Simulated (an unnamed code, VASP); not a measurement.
# Cross-check of ZrSe2 between VASP and the unnamed code

Aim: how closely do two programs agree when they are given the same cell, functional and k mesh?

Method: plane waves, with VASP 6.6.1 beside it; band structure at LDA, band structure at PBEsol and dielectric response at PBE, in the unnamed code.

## 1. The structure

The structure is trigonal, space group P-3m1 (No. 164). The conventional cell has a = 3.811 Å, b = 3.811 Å, c = 6.400 Å, α = 90.00°, β = 90.00°, γ = 120.00°. Nearest to Zr lie 6 Se at 2.70 Å. Nearest to Se lie 3 Zr at 2.70 Å. Farther neighbours and most contacts between anions are not listed.

Structure file:

```xyz
3
Lattice="3.8112 0.0000 0.0000 -1.9056 3.3006 0.0000 0.0000 0.0000 6.3999" Properties=species:S:1:pos:R:3 pbc="T T T"
Zr    0.0000    0.0000    0.0000
Se    1.9056    1.1002    4.8376
Se    0.0000    2.2004    1.5623
```

## 2. VASP: band structure, LDA

Levels along a path test the potential and the projectors away from the mesh points.

Lines of VASP's logs that name or quote its potential files are left out.

Input file INCAR:

```
SYSTEM = ZrSe2
PREC = Accurate
ENCUT = 400
EDIFF = 1E-06
NELM = 100
ISMEAR = 0
SIGMA = 0.02
LREAL = .FALSE.
ALGO = Normal
GGA = CA
NBANDS = 25
LORBIT = 11
LWAVE = .FALSE.
LCHARG = .FALSE.
KPAR = 4
```

Input file POSCAR:

```
ZrSe2
1.0
    3.8111525102      0.0000000000      0.0000000000
   -1.9055762551      3.3005548915      0.0000000000
    0.0000000000      0.0000000000      6.3999068900
Zr Se
1 2
Direct
    0.0000000000      0.0000000000      0.0000000000
    0.6666666700      0.3333333300      0.7558824100
    0.3333333300      0.6666666700      0.2441175900
```

Input file KPOINTS:

```
Automatic mesh
0
Gamma
4 4 2
0 0 0
```

Input file KPOINTS_OPT:

```
Line mode
16
Line-mode
Reciprocal
  0.00000000   0.00000000   0.00000000 GAMMA
  0.50000000   0.00000000   0.00000000 M

  0.50000000   0.00000000   0.00000000 M
  0.33333333   0.33333333   0.00000000 K

  0.33333333   0.33333333   0.00000000 K
  0.00000000   0.00000000   0.00000000 GAMMA

  0.00000000   0.00000000   0.00000000 GAMMA
  0.00000000   0.00000000   0.50000000 A

  0.00000000   0.00000000   0.50000000 A
  0.50000000   0.00000000   0.50000000 L

  0.50000000   0.00000000   0.50000000 L
  0.33333333   0.33333333   0.50000000 H

  0.33333333   0.33333333   0.50000000 H
  0.00000000   0.00000000   0.50000000 A

  0.50000000   0.00000000   0.50000000 L
  0.50000000   0.00000000   0.00000000 M

  0.33333333   0.33333333   0.00000000 K
  0.33333333   0.33333333   0.50000000 H
```

PAW data sets: Zr_sv and Se (PBE family, release 64).

Started as:

```sh
$ mpirun -np 4 vasp_std
```

Numbers of over 12 decimals in the logs are rounded to 6 here.

Output:

```text
[banner, memory and clock lines left out]
running    4 mpi-ranks, on    1 nodes
 distrk:  each k-point on    1 cores,    4 groups
 distr:  one band on    1 cores,    1 groups

 POSCAR found type information on POSCAR ZrSe
 POSCAR found :  2 types and       3 ions
|                                                                             |
|               ----> ADVICE to this user running VASP <----                  |
|                                                                             |
|     You enforced a specific xc type in the INCAR file but a different       |
|     [... a line on the potential file left out ...]
|     I HOPE YOU KNOW WHAT YOU ARE DOING!                                     |
|                                                                             |

 LDA part: xc-table for (Slater(with rela. corr.)+CA(PZ))
 , standard interpolation
 POSCAR, INCAR and KPOINTS ok, starting setup
 FFT: planning ... GRIDC
 FFT: planning ... GRID_SOFT
 FFT: planning ... GRID
 WAVECAR not read
 entering main loop
       N       E                     dE             d eps       ncg     rms          rms(c)
DAV:   1     0.138728694335E+03    0.13873E+03   -0.97000E+03   400   0.713E+02
DAV:   2    -0.153190559065E+02   -0.15405E+03   -0.14904E+03   497   0.202E+02
DAV:   3    -0.231261221898E+02   -0.78071E+01   -0.77207E+01   598   0.406E+01
DAV:   4    -0.233834786260E+02   -0.25736E+00   -0.25698E+00   552   0.597E+00
DAV:   5    -0.233870328325E+02   -0.35542E-02   -0.35541E-02   555   0.684E-01    0.134E+01
DAV:   6    -0.216160283228E+02    0.17710E+01   -0.38243E+00   437   0.946E+00    0.532E+00
DAV:   7    -0.215201121802E+02    0.95916E-01   -0.30693E-01   465   0.274E+00    0.256E+00
DAV:   8    -0.215042677148E+02    0.15844E-01   -0.58172E-02   497   0.118E+00    0.404E-01
DAV:   9    -0.215034856164E+02    0.78210E-03   -0.64407E-03   466   0.452E-01    0.203E-01
DAV:  10    -0.215034637283E+02    0.21888E-04   -0.60428E-04   503   0.132E-01    0.699E-02
DAV:  11    -0.215034537739E+02    0.99543E-05   -0.24386E-05   491   0.252E-02    0.227E-02
DAV:  12    -0.215034554192E+02   -0.16452E-05   -0.63739E-06   508   0.120E-02    0.506E-03
DAV:  13    -0.215034555271E+02   -0.10790E-06   -0.24063E-07   310   0.258E-03
   1 F= -.21503456E+02 E0= -.21503456E+02  d E =-.306693E-23
 Start KPOINTS_OPT (optional k-point list driver)
k-point batch [1-8\144]
       N       E                     dE             ncg
DAV:   1    -0.682781086318E+03   -0.16062E+04      400
DAV:   2    -0.193041940521E+04   -0.12476E+04      536
DAV:   3    -0.199521113270E+04   -0.64792E+02      652
DAV:   4    -0.199607799997E+04   -0.86687E+00      520
DAV:   5    -0.199608568642E+04   -0.76864E-02      574
DAV:   6    -0.199608583529E+04   -0.14887E-03      559
DAV:   7    -0.199608584202E+04   -0.67270E-05      480
DAV:   8    -0.199608584246E+04   -0.44399E-06      374
[...]
k-point batch [137-144\144]
       N       E                     dE             ncg
DAV:   1    -0.947878648440E+03   -0.71277E+04      416
DAV:   2    -0.201051727129E+04   -0.10626E+04      494
DAV:   3    -0.206669788785E+04   -0.56181E+02      660
DAV:   4    -0.206795721901E+04   -0.12593E+01      455
DAV:   5    -0.206797393658E+04   -0.16718E-01      547
DAV:   6    -0.206797401568E+04   -0.79098E-04      485
DAV:   7    -0.206797401660E+04   -0.92285E-06      417
```

From OUTCAR (step 2):

```text
ion  position               nearest neighbor table
   1  0.000  0.000  0.000-   2 2.70   3 2.70   3 2.70   2 2.70   2 2.70   3 2.70
   2  0.667  0.333  0.756-   1 2.70   1 2.70   1 2.70
   3  0.333  0.667  0.244-   1 2.70   1 2.70   1 2.70

  LATTYP: Found a hexagonal cell.
 ALAT       =     3.8111525102
 C/A-ratio  =     1.6792576190

 Subroutine GETGRP returns: Found 12 space group operations
 (whereof 12 operations were pure point group operations)

The static configuration has the point symmetry D_3d.

 Found      8 irreducible k-points:

   k-points           NKPTS =      8   k-points in BZ     NKDIM =      8   number of bands    NBANDS=     25

   dimension x,y,z NGX =    28 NGY =   28 NGZ =   42
   dimension x,y,z NGXF=    56 NGYF=   56 NGZF=   84

   ENCUT  =  400.0 eV  29.40 Ry    5.42 a.u.   6.22  6.22 10.44*2*pi/ulx,y,z

   NELECT =      24.0000    total number of electrons

 k-points in reciprocal lattice and weights: Automatic mesh
   0.00000000  0.00000000  0.00000000       0.031
   0.25000000 -0.00000000  0.00000000       0.188
   0.50000000 -0.00000000  0.00000000       0.094
   0.25000000  0.25000000  0.00000000       0.188
   0.00000000  0.00000000  0.50000000       0.031
   0.25000000 -0.00000000  0.50000000       0.188
   0.50000000 -0.00000000  0.50000000       0.094
   0.25000000  0.25000000  0.50000000       0.188

 average (electrostatic) potential at core
       1 -80.4586       2 -53.5843       3 -53.5843

 E-fermi :   3.7155

 k-point     1 :       0.0000    0.0000    0.0000
  band No.  band energies     occupation
    ...
      8       0.9476      2.00000
      9       0.9476      2.00000
     10       3.4541      2.00000
     11       3.5785      2.00000
     12       3.5785      2.00000
     13       4.5375      0.00000
     14       4.5375      0.00000
     15       5.0172      0.00000
     16       7.9027      0.00000
     17       7.9027      0.00000
    ...

 k-point     2 :       0.2500   -0.0000    0.0000
  band No.  band energies     occupation
    ...
      8       0.4148      2.00000
      9       0.9091      2.00000
     10       1.1645      2.00000
     11       2.5288      2.00000
     12       2.9810      2.00000
     13       4.3546      0.00000
     14       5.6089      0.00000
     15       5.7526      0.00000
     16       7.6313      0.00000
     17       7.9791      0.00000
    ...

 k-point     3 :       0.5000   -0.0000    0.0000
  band No.  band energies     occupation
    ...
      8       0.6501      2.00000
      9       0.9662      2.00000
     10       1.1257      2.00000
     11       1.5925      2.00000
     12       2.3409      2.00000
     13       4.0619      0.00000
     14       5.9745      0.00000
     15       6.3060      0.00000
     16       8.3033      0.00000
     17       8.5066      0.00000
    ...

  Total       -1.8317222     -1.8317222     -1.6396385     -0.0000000      0.0000000     -0.0000000
  in kB      -36.4546773    -36.4546773    -32.6318545     -0.0000000      0.0000000     -0.0000000
  external PRESSURE =     -35.1804031 kB  Pullay stress =       0.0000000 kB

  energy-cutoff  :      400.00
  volume of cell :       80.50
      direct lattice vectors                 reciprocal lattice vectors
     3.811152510  0.000000000  0.000000000     0.262387820  0.151489679  0.000000000
    -1.905576255  3.300554892  0.000000000     0.000000000  0.302979357  0.000000000
     0.000000000  0.000000000  6.399906890     0.000000000  0.000000000  0.156252273

 POSITION                                       TOTAL-FORCE (eV/Angst)
 -----------------------------------------------------------------------------------
      0.00000      0.00000      0.00000         0.000000      0.000000      0.000000
      1.90558      1.10018      4.83758         0.000000      0.000000      0.259658
     -0.00000      2.20037      1.56233        -0.000000     -0.000000     -0.259658
 -----------------------------------------------------------------------------------
    total drift:                                0.000000      0.000000      0.000000

  FREE ENERGIE OF THE ION-ELECTRON SYSTEM (eV)
  ---------------------------------------------------
  free  energy   TOTEN  =       -21.5034555271 eV

  energy  without entropy=      -21.5034555271  energy(sigma->0) =      -21.50345553

 total charge
# of ion       s       p       d       tot
------------------------------------------
    1        2.168   6.002   1.457   9.627
    2        1.464   2.390   0.026   3.880
    3        1.464   2.390   0.026   3.880
--------------------------------------------------
tot          5.096  10.782   1.509  17.387

[... 3 further parts left out ...]
```

Spin-orbit coupling is off here; it would split degenerate levels. At this level the cell is under a tension of 3.5 GPa, so at these settings it is away from equilibrium.

## 3. The unnamed code: band structure, LDA

The unnamed code runs on its default PAW (the set named soft_2) files.

The same cell, functional (in two slightly different forms), mesh and smearing now go to the unnamed code, which takes its cutoff from its data sets.

Input file input.yaml:

```yaml
crystal:
  lattice:
    - [3.8111525102, 0.0, 0.0]
    - [-1.9055762551, 3.3005548915, 0.0]
    - [0.0, 0.0, 6.39990689]
  atoms:
    - { symbol: Zr, position: [0.0, 0.0, 0.0] }
    - { symbol: Se, position: [0.66666667, 0.33333333, 0.75588241] }
    - { symbol: Se, position: [0.33333333, 0.66666667, 0.24411759] }
hamiltonian:
  xc: lda
  pseudopotentials: { kind: paw }
kpoints:
  mp_grid: { grid: [4, 4, 2] }
  band_path:
    path:
      - [0.0, 0.0, 0.0]
      - [0.13333, 0.0, 0.0]
      - [0.3, 0.0, 0.0]
      - [0.46667, 0.0, 0.0]
      - [0.46667, 0.06667, 0.0]
      - [0.41111, 0.17778, 0.0]
      - [0.35556, 0.28889, 0.0]
      - [0.28889, 0.28889, 0.0]
      - [0.17778, 0.17778, 0.0]
      - [0.06667, 0.06667, 0.0]
      - [0.0, 0.0, 0.03333]
      - [0.0, 0.0, 0.2]
      - [0.0, 0.0, 0.36667]
      - [0.0, 0.0, 0.5]
      - [0.16667, 0.0, 0.5]
      - [0.3, 0.0, 0.5]
      - [0.46667, 0.0, 0.5]
      - [0.5, 0.0, 0.5]
      - [0.46667, 0.06667, 0.5]
      - [0.41111, 0.17778, 0.5]
      - [0.35556, 0.28889, 0.5]
      - [0.28889, 0.28889, 0.5]
      - [0.17778, 0.17778, 0.5]
      - [0.06667, 0.06667, 0.5]
      - [0.5, 0.0, 0.46667]
      - [0.5, 0.0, 0.3]
      - [0.5, 0.0, 0.13333]
      - [0.33333, 0.33333, 0.0]
      - [0.33333, 0.33333, 0.16667]
      - [0.33333, 0.33333, 0.33333]
      - [0.33333, 0.33333, 0.5]
    npoints: 1
scf:
  occupations: { method: gaussian, width: 0.02 }
  n_extra_bands: 7
output:
  forces: true
  stress: true
  eigenvalues: true
  write_density: true
  write_potential: true
  elf: true
  volumetric_format: npy
```

Started as:

```sh
$ dft run input.yaml --threads 2 --pin off --max-ram 4608MiB --backend cpu --events-out ev --progress --plain --runs-dir out
```

Output:

```text
scf.n_extra_bands = 7 over 22 filled bands (N_el = 44.0): the run solves 29 bands
Engine: dft, x86_64-unknown-linux-gnu
Pseudopotentials: kind: paw
Pseudopotential: Zr, paw, valence charge 12, recommended cutoff 420 eV (normal), Zr.paw
Pseudopotential: Se, paw, valence charge 16, recommended cutoff 420 eV (normal), Se.paw
Functional definition: SPW92
  exchange = slater_x
  correlation = pw_c
Crystal: 3 atoms, lattice volume = 80.504 Å³
Basis set: ecut = 420 eV, 1581 PW (Γ)
Bands: 29, of which v1, the nominal top of the filled ones, is band 22 counted from 1 (21 counted from 0)
Symmetry: 12 space group operations
Space group: P-3m1 (ITA 164), of the structure as read, at distance tolerance 4.3e-5 Å
k-points: 8 of 32
Non-local potential: Zr, projectors of the file, l = 0: 3, l = 1: 2, l = 2: 2, l = 3: 2
Non-local potential: Se, projectors of the file, l = 0: 2, l = 1: 2, l = 2: 3, l = 3: 1
PAW form: soft (Blöchl's): semilocal exchange-correlation on the pseudo side does not see the compensation charge
PAW frozen core: Zr, regenerated for the run's functional, and the local potential with it (the file was generated under x = pbe(κ = 0.804, μ = 0.219515), c = pbe(β = 0.066725))
PAW frozen core: Se, regenerated for the run's functional, and the local potential with it (the file was generated under x = pbe(κ = 0.804, μ = 0.219515), c = pbe(β = 0.066725))
PAW one-centre angular grid: Zr, 590 points (default); XC on 64 Gauss nodes
PAW one-centre angular grid: Se, 590 points (default); XC on 64 Gauss nodes
Initial density: superposition of atomic densities (neutral atoms: chi_scale 0, normalization atom), corrected by the library's trained network
Initial wavefunctions: pseudopotential atomic-orbital guess
Functional: x = slater, c = lda
SCF iter   1: F=—  HF=-14847.814013 eV  |F-HF|=—  |Δ(HF+E_count)|=         —  Δρ=5.01e-3  dr2=1.24e-2  ethr=1.77e-3  ⟨swp⟩=6.1  Hψ=910  notcnv=0
preconditioner: auto → Resta (q_TF=auto, 2.467 Å⁻¹)  ε∞=4.5  [insulator: Δε(μ)=0.353 eV  Ē_g=8.846 eV  σ=0.020 eV  W_gap=1.00  n_scr=22 (ndim 8)  ℏωp=16.6 eV  f_vac=0.100  D(μ)=0.00/eV (n_scr^D=0)  ε∞_Penn≈4.5]
SCF iter   2: F=—  HF=-14847.811299 eV  |F-HF|=—  |Δ(HF+E_count)|=   2.71e-3  Δρ=2.39e-3  dr2=2.17e-3  ethr=2.81e-5  ⟨swp⟩=2.0  Hψ=350  notcnv=0  defer=12
SCF iter   3: F=—  HF=-14847.810965 eV  |F-HF|=—  |Δ(HF+E_count)|=   3.34e-4  Δρ=7.99e-4  dr2=5.45e-4  ethr=4.94e-6  ⟨swp⟩=2.0  Hψ=429  notcnv=0  defer=12
SCF iter   4: F=—  HF=-14847.810890 eV  |F-HF|=—  |Δ(HF+E_count)|=   7.55e-5  Δρ=2.29e-4  dr2=4.36e-5  ethr=1.24e-6  ⟨swp⟩=2.1  Hψ=292  notcnv=0  defer=12
SCF iter   5: F=—  HF=-14847.810899 eV  |F-HF|=—  |Δ(HF+E_count)|=   9.40e-6  Δρ=5.16e-5  dr2=3.53e-6  ethr=9.92e-8  ⟨swp⟩=2.0  Hψ=258  notcnv=0  defer=12
SCF iter   6: F=—  HF=-14847.810900 eV  |F-HF|=—  |Δ(HF+E_count)|=   1.02e-6  Δρ=1.73e-5  dr2=3.28e-7  ethr=8.03e-9  ⟨swp⟩=2.0  Hψ=385  notcnv=0  defer=12
SCF iter   7: F=-14847.810900 eV  HF=-14847.810900 eV  |F-HF|=1.21e-8  |Δ(HF+E_count)|=   1.28e-7  Δρ=3.01e-6  dr2=1.32e-8  ethr=2.27e-10  ⟨swp⟩=11.2  Hψ=1602  notcnv=0
SCF 1 converged in 7 iterations: F = -14847.810900 eV  dr2 = 1.32e-8
  greatest PAW one-centre occupation: 1.000 electrons in one spin orbital (limit 2), on the Se atom at site 2 (counted from 0), in its partial waves of l = 2
NSCF: frozen V_eff on 31 k-points
SCF converged after 7 iterations
Free energy (F): -14847.810900 eV
Harris-Foulkes:  -14847.810900 eV  (|F-HF|=1.21e-8)
Internal energy: -14847.810900 eV  (E = F + TS)
E sigma→0 (E₀):  -14847.810900 eV
Fermi energy:    7.991126 eV
--- Per-component energies (eV) ---
  E_band       = -936.280380
  E_kinetic    = 570.718738
  E_local      = -6116.848327  (includes V_loc(G=0)·N_el)
  E_nonlocal   = -1096.846124
  E_hartree    = 2874.611740
  E_xc         = -367.965379
  E_vxc        = -387.946904  (∫ρ·V_xc dr)
  E_paw        = -6501.807673  (= ΣΔE_a)
  E_vpaw       = 345.421894  (= ΣTr[D̂ρ^β])
  E_aug_tail   = -0.001197  (compensation charges beyond the density's cutoff)
  E_ewald      = -4214.477804
  E_core_change = 4.805125  (= ΣΔE_core)
  E_smearing   = -0.000000  (= −TS)
  E_closure    = -0.000000  (closes the sum)
  Σ components = -14847.810900   (vs F -14847.810900, Δ=0.00e0)
--- Forces (eV/Å), atoms counted from 1 ---
  atom   1  Zr    -0.00000000     0.00000000     0.00000000
  atom   2  Se     0.00000000     0.00000000     0.31865940
  atom   3  Se     0.00000000    -0.00000000    -0.31865940
  max |Σ_I F_I| component: 9.25e-18 eV/Å
--- Stress (GPa, compression-positive) ---
       -3.939089       0.000000       0.000000
        0.000000      -3.939089       0.000000
        0.000000       0.000000      -3.532895
  P = ⅓ Tr σ = -3.8037 GPa (-38.037 kbar)
--- Band table (eV; the first three rows and the last of 8) ---
  k-point 0: bands = [... 18 lower, 5.2243, 7.7174, 7.8403, 7.8403, 8.8143, 8.8143, 9.2882, 12.1633, ... 3 higher]
  k-point 1: bands = [... 18 lower, 5.2566, 5.8981, 7.7221, 7.7221, 8.7955, 8.7955, 9.6523, 12.4546, ... 3 higher]
  k-point 2: bands = [... 18 lower, 5.1778, 5.4394, 6.7977, 7.2430, 8.6257, 9.8785, 10.0228, 11.8936, ... 3 higher]
  k-point 7: bands = [... 18 lower, 5.2637, 5.4687, 5.8013, 6.3621, 9.3477, 9.6268, 10.3992, 11.8799, ... 3 higher]
```

The job ended after 0.9 s (2 threads of Intel Xeon 6975P-C (Granite Rapids), shared host; peak memory 0.36 GiB; 1.6 s of CPU time).

## 4. Side by side

Known differences besides the potentials themselves: the two LDA forms differ slightly; the data sets hold 44 valence electrons in the unnamed code (default PAW (the set named soft_2) files) and 24 in VASP; the cutoff is 420 eV in the unnamed code and 400 eV in VASP; the unnamed code makes its cores anew for this functional, VASP keeps those of its PBE data sets; VASP's log shows a relativistic correction to its local exchange, the unnamed code's none. Total energies have different zeros and are not compared.

Compared:

```
                     quantity  unnamed  VASP  difference
               pressure (GPa)   -3.80  -3.52       -0.29
gap over the path points (eV)   0.302  0.289      +0.014
```

Forces (eV/Å; atoms numbered as in POSCAR):

```
atom       unnamed x, y, z          VASP x, y, z
 Zr1   0.000, 0.000, 0.000   0.000, 0.000, 0.000
 Se2   0.000, 0.000, 0.319   0.000, 0.000, 0.260
 Se3  0.000, 0.000, -0.319  0.000, 0.000, -0.260
```

Levels at points of the path, from each program's valence-band top (eV; 4 filled, then empty):

```
k (reciprocal lattice)                                 unnamed                                    VASP
     0.000 0.000 0.000    -2.62 -0.12 0.00 0.00 0.97 0.97 1.45    -2.63 -0.12 0.00 0.00 0.96 0.96 1.44
     0.133 0.000 0.000  -2.53 -1.24 -0.54 -0.11 1.02 1.54 1.74  -2.54 -1.24 -0.55 -0.11 1.01 1.53 1.73
     0.300 0.000 0.000  -3.02 -2.38 -1.16 -0.95 0.69 2.17 2.38  -3.03 -2.39 -1.17 -0.95 0.68 2.16 2.37
     0.467 0.000 0.000  -2.62 -2.44 -1.94 -1.23 0.50 2.40 2.73  -2.62 -2.45 -1.95 -1.24 0.49 2.39 2.72
     0.467 0.067 0.000  -2.58 -2.42 -1.91 -1.49 0.70 2.40 2.69  -2.59 -2.43 -1.92 -1.49 0.69 2.39 2.69
     0.411 0.178 0.000  -2.53 -2.35 -2.31 -1.73 1.33 2.41 2.52  -2.54 -2.35 -2.32 -1.74 1.32 2.40 2.52
     0.356 0.289 0.000  -3.28 -2.25 -2.25 -1.73 1.60 2.46 2.48  -3.29 -2.26 -2.25 -1.74 1.59 2.46 2.48
     0.289 0.289 0.000  -3.11 -2.34 -2.27 -1.65 1.60 2.40 2.48  -3.12 -2.35 -2.28 -1.65 1.59 2.39 2.48
     0.178 0.178 0.000  -3.16 -2.31 -1.86 -0.80 1.21 1.96 2.54  -3.17 -2.32 -1.87 -0.80 1.20 1.96 2.53
     0.067 0.067 0.000  -2.55 -0.97 -0.52 -0.09 1.17 1.31 1.71  -2.57 -0.97 -0.52 -0.09 1.16 1.31 1.70
```

The forces differ by 28 meV/Å r.m.s., which is 22.7 % of the r.m.s. force of 0.12 eV/Å (both taken over all components). Among the levels compared at these points, filled levels agree within 16 meV and empty ones within 15 meV.

## 5. What the set-up changes

Further runs change the set-up of one program: the unnamed code's method, potentials or start, or VASP's data sets, cutoff or form of LDA. The table gives the unnamed code less VASP for each quantity, since a change that brings one quantity closer may part another.

```
                                        run  r.m.s. force difference (meV/Å)  pressure (GPa)  gap over the path points (eV)
                                   as above                               28           -0.29                          0.014
                       cores kept as stored                               23           -0.22                          0.011
   unnamed's larger PAW set (cutoff 580 eV)                               27           -0.27                          0.014
norm-conserving potentials (cutoff 1170 eV)                               26           -0.24                          0.012
```

Wall times of the further runs, in the table's order: the unnamed code 0.81 s, the unnamed code 1.6 s and the unnamed code 2.2 s, on 2 threads of Intel Xeon 6975P-C (Granite Rapids), shared host.

(Continued in part 2 of 2.)

[Lines on the potential files, build, host, timing and source positions are cut from VASP's logs without a mark.]

[Logs are printed without paths, hosts, clocks, repeated set-up lines and the standing remarks that a program may print on its own settings, such as how far it seeks lower states.]

[Hosts, paths, dates, database ids (printed as entryN), source tags and the programs' standing remarks are cut or masked in the printed files.]
